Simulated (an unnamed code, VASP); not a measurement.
# In2O3 in two plane-wave programs, part 3 of 3

Aim: how closely do two programs agree when they are given the same cell, functional and k mesh? The cell is taken from a series of VASP runs on this material, whose earlier steps may have relaxed, scaled or displaced it; both programs get it as it stands.

VASP 6.6.1 and the unnamed code.

So far. Step 2 (VASP: band structure, PBE): The run ends at a pressure of 8.31 GPa, with forces up to 0.15 eV/Å. Step 5 (VASP: band structure, r2SCAN): The run ends at a pressure of 2.62 GPa, with forces up to 0.072 eV/Å.

### 8. VASP: band structure, r2SCAN, spin-orbit coupling

Level of this step: r2SCAN, spin-orbit coupling; plane waves and PAW (In_d, O) (VASP).

Levels along a path test the potential and the projectors away from the mesh points.

Contents of INCAR:

```
SYSTEM = In2O3
PREC = Accurate
ENCUT = 460
EDIFF = 1E-06
NELM = 100
ISMEAR = 0
SIGMA = 0.03
LREAL = .FALSE.
ALGO = Normal
METAGGA = R2SCAN
LASPH = .TRUE.
LNONCOLLINEAR = .TRUE.
MAGMOM = 0 0 0 0 0 0 0 0 0 0 0 0 0 0 0 0 0 0 0 0 0 0 0 0 0 0 0 0 0 0
NBANDS = 108
GGA_COMPAT = .FALSE.
LSORBIT = .TRUE.
LORBIT = 11
LWAVE = .FALSE.
LCHARG = .FALSE.
KPAR = 8
NCORE = 2
```

Contents of POSCAR:

```
In2O3
1.0
    2.7435000000      1.5839604635      4.8366666667
   -2.7435000000      1.5839604635      4.8366666667
    0.0000000000     -3.1679209270      4.8366666667
In O
4 6
Direct
    0.8570255814      0.8570255814      0.8570255814
    0.6429744186      0.6429744186      0.6429744186
    0.1429744186      0.1429744186      0.1429744186
    0.3570255814      0.3570255814      0.3570255814
    0.0459967389      0.7500000000      0.4540032611
    0.7500000000      0.4540032611      0.0459967389
    0.4540032611      0.0459967389      0.7500000000
    0.9540032611      0.2500000000      0.5459967389
    0.2500000000      0.5459967389      0.9540032611
    0.5459967389      0.9540032611      0.2500000000
```

Contents of KPOINTS:

```
Automatic mesh
0
Gamma
4 4 4
0 0 0
```

Contents of KPOINTS_OPT:

```
Line mode
8
Line-mode
Reciprocal
  0.00000000   0.00000000   0.00000000 GAMMA
  0.50000000   0.00000000   0.00000000 L

  0.50000000   0.00000000   0.00000000 L
  0.50000000   0.23816651  -0.23816651 B1

  0.76183349   0.50000000   0.23816651 B
  0.50000000   0.50000000   0.50000000 Z

  0.50000000   0.50000000   0.50000000 Z
  0.00000000   0.00000000   0.00000000 GAMMA

  0.00000000   0.00000000   0.00000000 GAMMA
  0.36908326   0.00000000  -0.36908326 X

  0.63091674   0.36908326   0.00000000 Q
  0.50000000   0.50000000   0.00000000 F

  0.50000000   0.50000000   0.00000000 F
  0.63091674   0.63091674   0.23816651 P1

  0.63091674   0.63091674   0.23816651 P1
  0.50000000   0.50000000   0.50000000 Z

  0.50000000   0.00000000   0.00000000 L
  0.76183349   0.36908326   0.36908326 P
```

The projector-augmented-wave data sets are In_d and O (PBE family, release 64).

Started as:

```
$ mpirun -np 16 vasp_ncl
```

Numbers of over 12 decimals in the logs are rounded to 6 here.

Log:

```text
[banner, memory and clock lines left out]
running   16 mpi-ranks, on    1 nodes
[...]
[... a notice as in an earlier step ...]

 LDA part: xc-table for (None), standard interpolation
 POSCAR, INCAR and KPOINTS ok, starting setup
[...]
entering main loop
       N       E                     dE             d eps       ncg     rms          rms(c)
DAV:   1     0.130723394249E+04    0.13072E+04   -0.36254E+04  2856   0.223E+03
DAV:   2     0.181266830487E+03   -0.11260E+04   -0.10723E+04  2832   0.669E+02
DAV:   3    -0.138456385660E+03   -0.31972E+03   -0.30417E+03  3004   0.306E+02
DAV:   4    -0.174927400470E+03   -0.36471E+02   -0.35733E+02  3760   0.112E+02
[...]
DAV:  13    -0.144569772234E+03    0.87684E-04   -0.27623E-04  4048   0.194E-01    0.110E-01
DAV:  14    -0.144569770364E+03    0.18698E-05   -0.43391E-05  3436   0.358E-02    0.774E-02
DAV:  15    -0.144569770966E+03   -0.60169E-06   -0.23812E-06  2744   0.184E-02
   1 F= -.14456977E+03 E0= -.14456977E+03  d E =-.466724E-11  mag=     0.0000    -0.0000    -0.0000
 Start KPOINTS_OPT (optional k-point list driver)
k-point batch [1-13\72]
       N       E                     dE             ncg
DAV:   1     0.148030809063E+05   -0.72876E+02     2916
DAV:   2     0.303969754112E+03   -0.14499E+05     2848
DAV:   3    -0.359250268130E+04   -0.38965E+04     3000
DAV:   4    -0.402689360425E+04   -0.43439E+03     3632
[...]
DAV:   8    -0.404181813189E+04   -0.51689E-03     4408
DAV:   9    -0.404181815244E+04   -0.20545E-04     4160
DAV:  10    -0.404181815303E+04   -0.59206E-06     2096
[...]
k-point batch [66-72\72]
       N       E                     dE             ncg
DAV:   1     0.178393083622E+05   -0.54136E+04     1576
DAV:   2     0.100885047883E+05   -0.77508E+04     1520
DAV:   3     0.796660752265E+04   -0.21219E+04     1620
DAV:   4     0.773959513454E+04   -0.22701E+03     1936
[...]
DAV:   8     0.773165058960E+04   -0.23512E-03     2360
DAV:   9     0.773165058015E+04   -0.94545E-05     2096
DAV:  10     0.773165057966E+04   -0.48658E-06     1224
```

OUTCAR, selected parts (step 8):

```text
  Total        2.1378533      2.1378533      1.8584521      0.0000000      0.0000000      0.0000000
  in kB       27.1607513     27.1607513     23.6110472      0.0000000      0.0000000      0.0000000
  external PRESSURE =      25.9775166 kB  Pullay stress =       0.0000000 kB

 POSITION                                       TOTAL-FORCE (eV/Angst)
 -----------------------------------------------------------------------------------
      0.00000      0.00000     12.43544         0.000000      0.000000      0.073198
      0.00000      0.00000      9.32956         0.000000      0.000000     -0.073198
      0.00000      0.00000      2.07456         0.000000      0.000000     -0.073198
      0.00000      0.00000      5.18044         0.000000      0.000000      0.073198
     -1.93143     -0.17742      6.04583         0.027832      0.048207      0.000000
      0.81207      1.76138      6.04583         0.027832     -0.048207      0.000000
      1.11937     -1.58396      6.04583        -0.055664      0.000000     -0.000000
      1.93143      0.17742      8.46417        -0.027832     -0.048207      0.000000
     -0.81207     -1.76138      8.46417        -0.027832      0.048207      0.000000
     -1.11937      1.58396      8.46417         0.055664      0.000000      0.000000
 -----------------------------------------------------------------------------------
    total drift:                               -0.000000     -0.000000     -0.000000

  FREE ENERGIE OF THE ION-ELECTRON SYSTEM (eV)
  ---------------------------------------------------
  free  energy   TOTEN  =      -144.5697709658 eV

  energy  without entropy=     -144.5697709658  energy(sigma->0) =     -144.56977097

 magnetization (x)
# of ion       s       p       d       tot
------------------------------------------
    1        0.000   0.000   0.000   0.000
    2        0.000   0.000   0.000   0.000
    3        0.000   0.000   0.000   0.000
    4        0.000   0.000   0.000   0.000
    5       -0.000  -0.000   0.000  -0.000
    6       -0.000  -0.000   0.000  -0.000
    7        0.000   0.000   0.000   0.000
    8       -0.000  -0.000   0.000  -0.000
    9       -0.000  -0.000   0.000  -0.000
   10        0.000   0.000   0.000   0.000
--------------------------------------------------
tot          0.000  -0.000   0.000  -0.000

 magnetization (y)
# of ion       s       p       d       tot
------------------------------------------
    1       -0.000   0.000   0.000   0.000
    2        0.000  -0.000  -0.000  -0.000
    3       -0.000   0.000   0.000   0.000
    4        0.000  -0.000  -0.000  -0.000
    5       -0.000  -0.000   0.000  -0.000
    6        0.000   0.000   0.000   0.000
    7        0.000   0.000   0.000   0.000
    8       -0.000  -0.000   0.000  -0.000
    9        0.000   0.000   0.000   0.000
   10        0.000   0.000   0.000   0.000
--------------------------------------------------
tot         -0.000  -0.000  -0.000  -0.000

 magnetization (z)
# of ion       s       p       d       tot
------------------------------------------
    1       -0.000  -0.000  -0.000  -0.000
    2        0.000   0.000   0.000   0.000
    3       -0.000  -0.000  -0.000  -0.000
    4        0.000   0.000   0.000   0.000
    5        0.000  -0.000   0.000  -0.000
    6       -0.000   0.000   0.000   0.000
    7        0.000   0.000   0.000   0.000
    8        0.000  -0.000   0.000  -0.000
    9       -0.000   0.000   0.000   0.000
   10        0.000   0.000   0.000   0.000
--------------------------------------------------
tot          0.000   0.000  -0.000   0.000

[... 1 part as in an earlier step ...]

[... 2 further parts left out ...]
[key lines of the parts left out:]
E-fermi :   5.3697
```

The run ends at a pressure of 2.60 GPa, with forces up to 0.073 eV/Å.

### 9. The unnamed code: band structure, r2SCAN, spin-orbit coupling

The same cell, functional, mesh and smearing now go to the unnamed code, which takes its cutoff from its data sets.

The cell is taken from a series of VASP runs on this material, whose earlier steps may have relaxed, scaled or displaced it; both programs get it as it stands.

Contents of input.yaml:

```yaml
crystal:
  lattice:
    - [2.7435, 1.5839604635, 4.8366666667]
    - [-2.7435, 1.5839604635, 4.8366666667]
    - [0.0, -3.167920927, 4.8366666667]
  atoms:
    - { symbol: In, position: [0.8570255814, 0.8570255814, 0.8570255814] }
    - { symbol: In, position: [0.6429744186, 0.6429744186, 0.6429744186] }
    - { symbol: In, position: [0.1429744186, 0.1429744186, 0.1429744186] }
    - { symbol: In, position: [0.3570255814, 0.3570255814, 0.3570255814] }
    - { symbol: O, position: [0.0459967389, 0.75, 0.4540032611] }
    - { symbol: O, position: [0.75, 0.4540032611, 0.0459967389] }
    - { symbol: O, position: [0.4540032611, 0.0459967389, 0.75] }
    - { symbol: O, position: [0.9540032611, 0.25, 0.5459967389] }
    - { symbol: O, position: [0.25, 0.5459967389, 0.9540032611] }
    - { symbol: O, position: [0.5459967389, 0.9540032611, 0.25] }
hamiltonian:
  xc: r2scan
  pseudopotentials: { kind: paw_fr }
magnetization:
  noncollinear: true
  spin_orbit: true
kpoints:
  mp_grid: { grid: [4, 4, 4] }
  band_path:
    path:
      - [0.0, 0.0, 0.0]
      - [0.14286, 0.0, 0.0]
      - [0.28571, 0.0, 0.0]
      - [0.5, 0.0, 0.0]
      - [0.5, 0.03402, -0.03402]
      - [0.5, 0.1361, -0.1361]
      - [0.5, 0.20414, -0.20414]
      - [0.72443, 0.5, 0.27557]
      - [0.64962, 0.5, 0.35038]
      - [0.5374, 0.5, 0.4626]
      - [0.5, 0.5, 0.5]
      - [0.35714, 0.35714, 0.35714]
      - [0.14286, 0.14286, 0.14286]
      - [0.0, 0.0, 0.0]
      - [0.10545, 0.0, -0.10545]
      - [0.2109, 0.0, -0.2109]
      - [0.36908, 0.0, -0.36908]
      - [0.61221, 0.38779, 0.0]
      - [0.55611, 0.44389, 0.0]
      - [0.5187, 0.4813, 0.0]
      - [0.5, 0.5, 0.0]
      - [0.55611, 0.55611, 0.10207]
      - [0.59351, 0.59351, 0.17012]
      - [0.63092, 0.63092, 0.23817]
      - [0.59351, 0.59351, 0.31298]
      - [0.5374, 0.5374, 0.42519]
      - [0.5, 0.5, 0.5]
      - [0.57481, 0.10545, 0.10545]
      - [0.64962, 0.2109, 0.2109]
      - [0.76183, 0.36908, 0.36908]
    npoints: 1
scf:
  occupations: { method: gaussian, width: 0.03 }
  n_extra_bands: 22
output:
  forces: true
  stress: true
  eigenvalues: true
```

Started as:

```
$ dft run input.yaml --threads 4 --pin off --max-ram 9216MiB --backend cpu --events-out ev --progress --plain --runs-dir out
```

Log:

```text
[...]
non-collinear run that drives no moment, with spin-orbit: no starting moment large enough to seed its density (crystal.atoms[].spin), no starting occupations that ask for one, no magnetisation constraint and no magnetic field, so the semilocal B_xc is pinned to zero
Crystal: 10 atoms, lattice volume = 126.109 Å³
[...]
k-point 1: bands = [... 84 lower, 8.4292, 8.4292, 8.5934, 8.5934, 12.0114, 12.0114, 15.3595, 15.3595, ... 18 higher]
  k-point 2: bands = [... 84 lower, 8.5388, 8.5388, 8.5388, 8.5388, 14.2059, 14.2059, 14.2059, 14.2059, ... 18 higher]
  k-point 12: bands = [... 84 lower, 8.4160, 8.4160, 8.4160, 8.4160, 13.6217, 13.6217, 13.6217, 13.6217, ... 18 higher]
[key lines of the parts left out:]
SCF converged after 8 iterations
Magnetization: |M| = 0.0000 μB,  M = (+0.0000, +0.0000, +0.0000) μB
Free energy (F): -25822.764407 eV
Fermi energy:    9.539685 eV
P = ⅓ Tr σ = 2.0268 GPa (20.268 kbar)
```

Wall time 79 s (4 threads of Arm Neoverse V1, shared host); peak memory 1.8 GiB; 5.1 min of CPU time.

### 10. Side by side

What differs besides the data sets and the points named for the pairs above, as far as they apply: spin-orbit coupling enters by fully relativistic files in the unnamed code and inside the spheres in VASP. Total energies have different zeros and are not compared.

The two programs side by side:

```csv
quantity,unnamed code,VASP,difference
pressure (GPa),2.03,2.60,-0.57
pressure without the unnamed code's Pulay correction (GPa),1.94,2.60,-0.65
gap over the path points (eV),1.879,1.888,-0.009
```

Forces (eV/Å; atoms numbered as in POSCAR):

```csv
atom,"unnamed code x, y, z","VASP x, y, z"
In1,"0.000, 0.000, 0.051","0.000, 0.000, 0.073"
In2,"0.000, 0.000, -0.051","0.000, 0.000, -0.073"
In3,"0.000, 0.000, -0.051","0.000, 0.000, -0.073"
In4,"0.000, 0.000, 0.051","0.000, 0.000, 0.073"
O5,"0.026, 0.044, 0.000","0.028, 0.048, 0.000"
O6,"0.026, -0.044, 0.000","0.028, -0.048, 0.000"
O7,"-0.051, 0.000, 0.000","-0.056, 0.000, 0.000"
O8,"-0.026, -0.044, 0.000","-0.028, -0.048, 0.000"
O9,"-0.026, 0.044, 0.000","-0.028, 0.048, 0.000"
O10,"0.051, 0.000, 0.000","0.056, 0.000, 0.000"
```

Levels at points of the path, from each program's valence-band top (eV; 8 filled, then empty):

```csv
k (reciprocal lattice),unnamed code,VASP
0.000 0.000 0.000,-0.27 -0.27 -0.26 -0.26 -0.03 -0.03 -0.01 -0.01 1.88 1.88 6.21 6.21 7.07 7.07,-0.27 -0.27 -0.26 -0.26 -0.03 -0.03 -0.01 -0.01 1.89 1.89 6.22 6.22 7.07 7.07
0.143 0.000 0.000,-0.24 -0.24 -0.19 -0.19 -0.16 -0.16 -0.07 -0.07 2.52 2.52 6.46 6.46 6.95 6.95,-0.24 -0.24 -0.19 -0.19 -0.16 -0.16 -0.07 -0.07 2.52 2.52 6.46 6.46 6.95 6.95
0.286 0.000 0.000,-0.49 -0.49 -0.47 -0.47 -0.16 -0.16 -0.01 -0.01 3.72 3.72 6.73 6.73 6.79 6.79,-0.49 -0.49 -0.47 -0.47 -0.16 -0.16 0.00 0.00 3.73 3.73 6.73 6.73 6.80 6.80
0.500 0.000 0.000,-0.71 -0.71 -0.71 -0.71 -0.07 -0.07 -0.07 -0.07 5.60 5.60 5.60 5.60 6.63 6.63,-0.71 -0.71 -0.71 -0.71 -0.07 -0.07 -0.07 -0.07 5.61 5.61 5.61 5.61 6.63 6.63
0.500 0.034 -0.034,-0.67 -0.67 -0.67 -0.67 -0.07 -0.07 -0.07 -0.07 5.61 5.61 5.61 5.61 6.64 6.64,-0.67 -0.67 -0.67 -0.67 -0.07 -0.07 -0.07 -0.07 5.62 5.62 5.62 5.62 6.64 6.64
0.500 0.136 -0.136,-0.33 -0.33 -0.32 -0.32 -0.12 -0.12 -0.12 -0.12 5.82 5.82 5.84 5.84 6.67 6.67,-0.33 -0.33 -0.32 -0.32 -0.12 -0.12 -0.12 -0.12 5.83 5.83 5.84 5.84 6.67 6.67
0.500 0.204 -0.204,-0.29 -0.29 -0.29 -0.29 -0.14 -0.14 -0.14 -0.14 6.15 6.15 6.17 6.17 6.60 6.60,-0.29 -0.29 -0.29 -0.29 -0.14 -0.14 -0.14 -0.14 6.16 6.16 6.17 6.17 6.61 6.61
0.724 0.500 0.276,-0.42 -0.42 -0.42 -0.42 -0.18 -0.18 -0.17 -0.17 6.18 6.18 6.19 6.19 6.80 6.80,-0.42 -0.42 -0.42 -0.42 -0.18 -0.18 -0.17 -0.17 6.19 6.19 6.20 6.20 6.80 6.80
0.650 0.500 0.350,-0.55 -0.55 -0.54 -0.54 -0.21 -0.21 -0.21 -0.21 5.69 5.69 5.70 5.70 7.42 7.42,-0.55 -0.55 -0.54 -0.54 -0.21 -0.21 -0.21 -0.21 5.70 5.70 5.70 5.70 7.42 7.42
0.537 0.500 0.463,-0.24 -0.24 -0.24 -0.24 -0.19 -0.19 -0.19 -0.19 5.07 5.07 5.07 5.07 7.96 7.96,-0.24 -0.24 -0.24 -0.24 -0.19 -0.19 -0.19 -0.19 5.08 5.08 5.08 5.08 7.97 7.97
```

The forces differ by 8.4 meV/Å r.m.s., which is 23.1 % of the r.m.s. force of 0.04 eV/Å (both taken over all components). Among the levels compared at these points, filled levels agree within 3 meV and empty ones within 11 meV. The unnamed code's pressure holds a Pulay correction of 0.08 GPa; VASP's holds none.

### 11. Summary of results

```
difference in gap over the path points (band structure, PBE)                         : 0.0054 eV
r.m.s. force difference (band structure, PBE)                                        : 6.0 meV/Å
difference in gap over the path points (band structure, r2SCAN)                      : -0.011 eV
r.m.s. force difference (band structure, r2SCAN)                                     : 8.6 meV/Å
difference in pressure (band structure, r2SCAN)                                      : -0.54 GPa
difference in gap over the path points (band structure, r2SCAN, spin-orbit coupling) : -0.0091 eV
r.m.s. force difference (band structure, r2SCAN, spin-orbit coupling)                : 8.4 meV/Å
difference in pressure (band structure, r2SCAN, spin-orbit coupling)                 : -0.57 GPa
```

In words: The r.m.s. force difference is 8.6 meV/Å (band structure, r2SCAN), within the 12 meV/Å picked in this series as the mark of a large difference. 1 further run of this series is not shown here. Such differences can come from data sets, numerical settings and the points named under the comparisons, not from the functional's error against experiment.

[Lines on the potential files, build, host, timing and source positions are cut from VASP's logs without a mark.]

[Logs are printed without paths, hosts, clocks, repeated set-up lines and the standing remarks that a program may print on its own settings, such as how far it seeks lower states.]

[Hosts, paths, dates, database ids (printed as entryN), source tags and the programs' standing remarks are cut or masked in the printed files.]
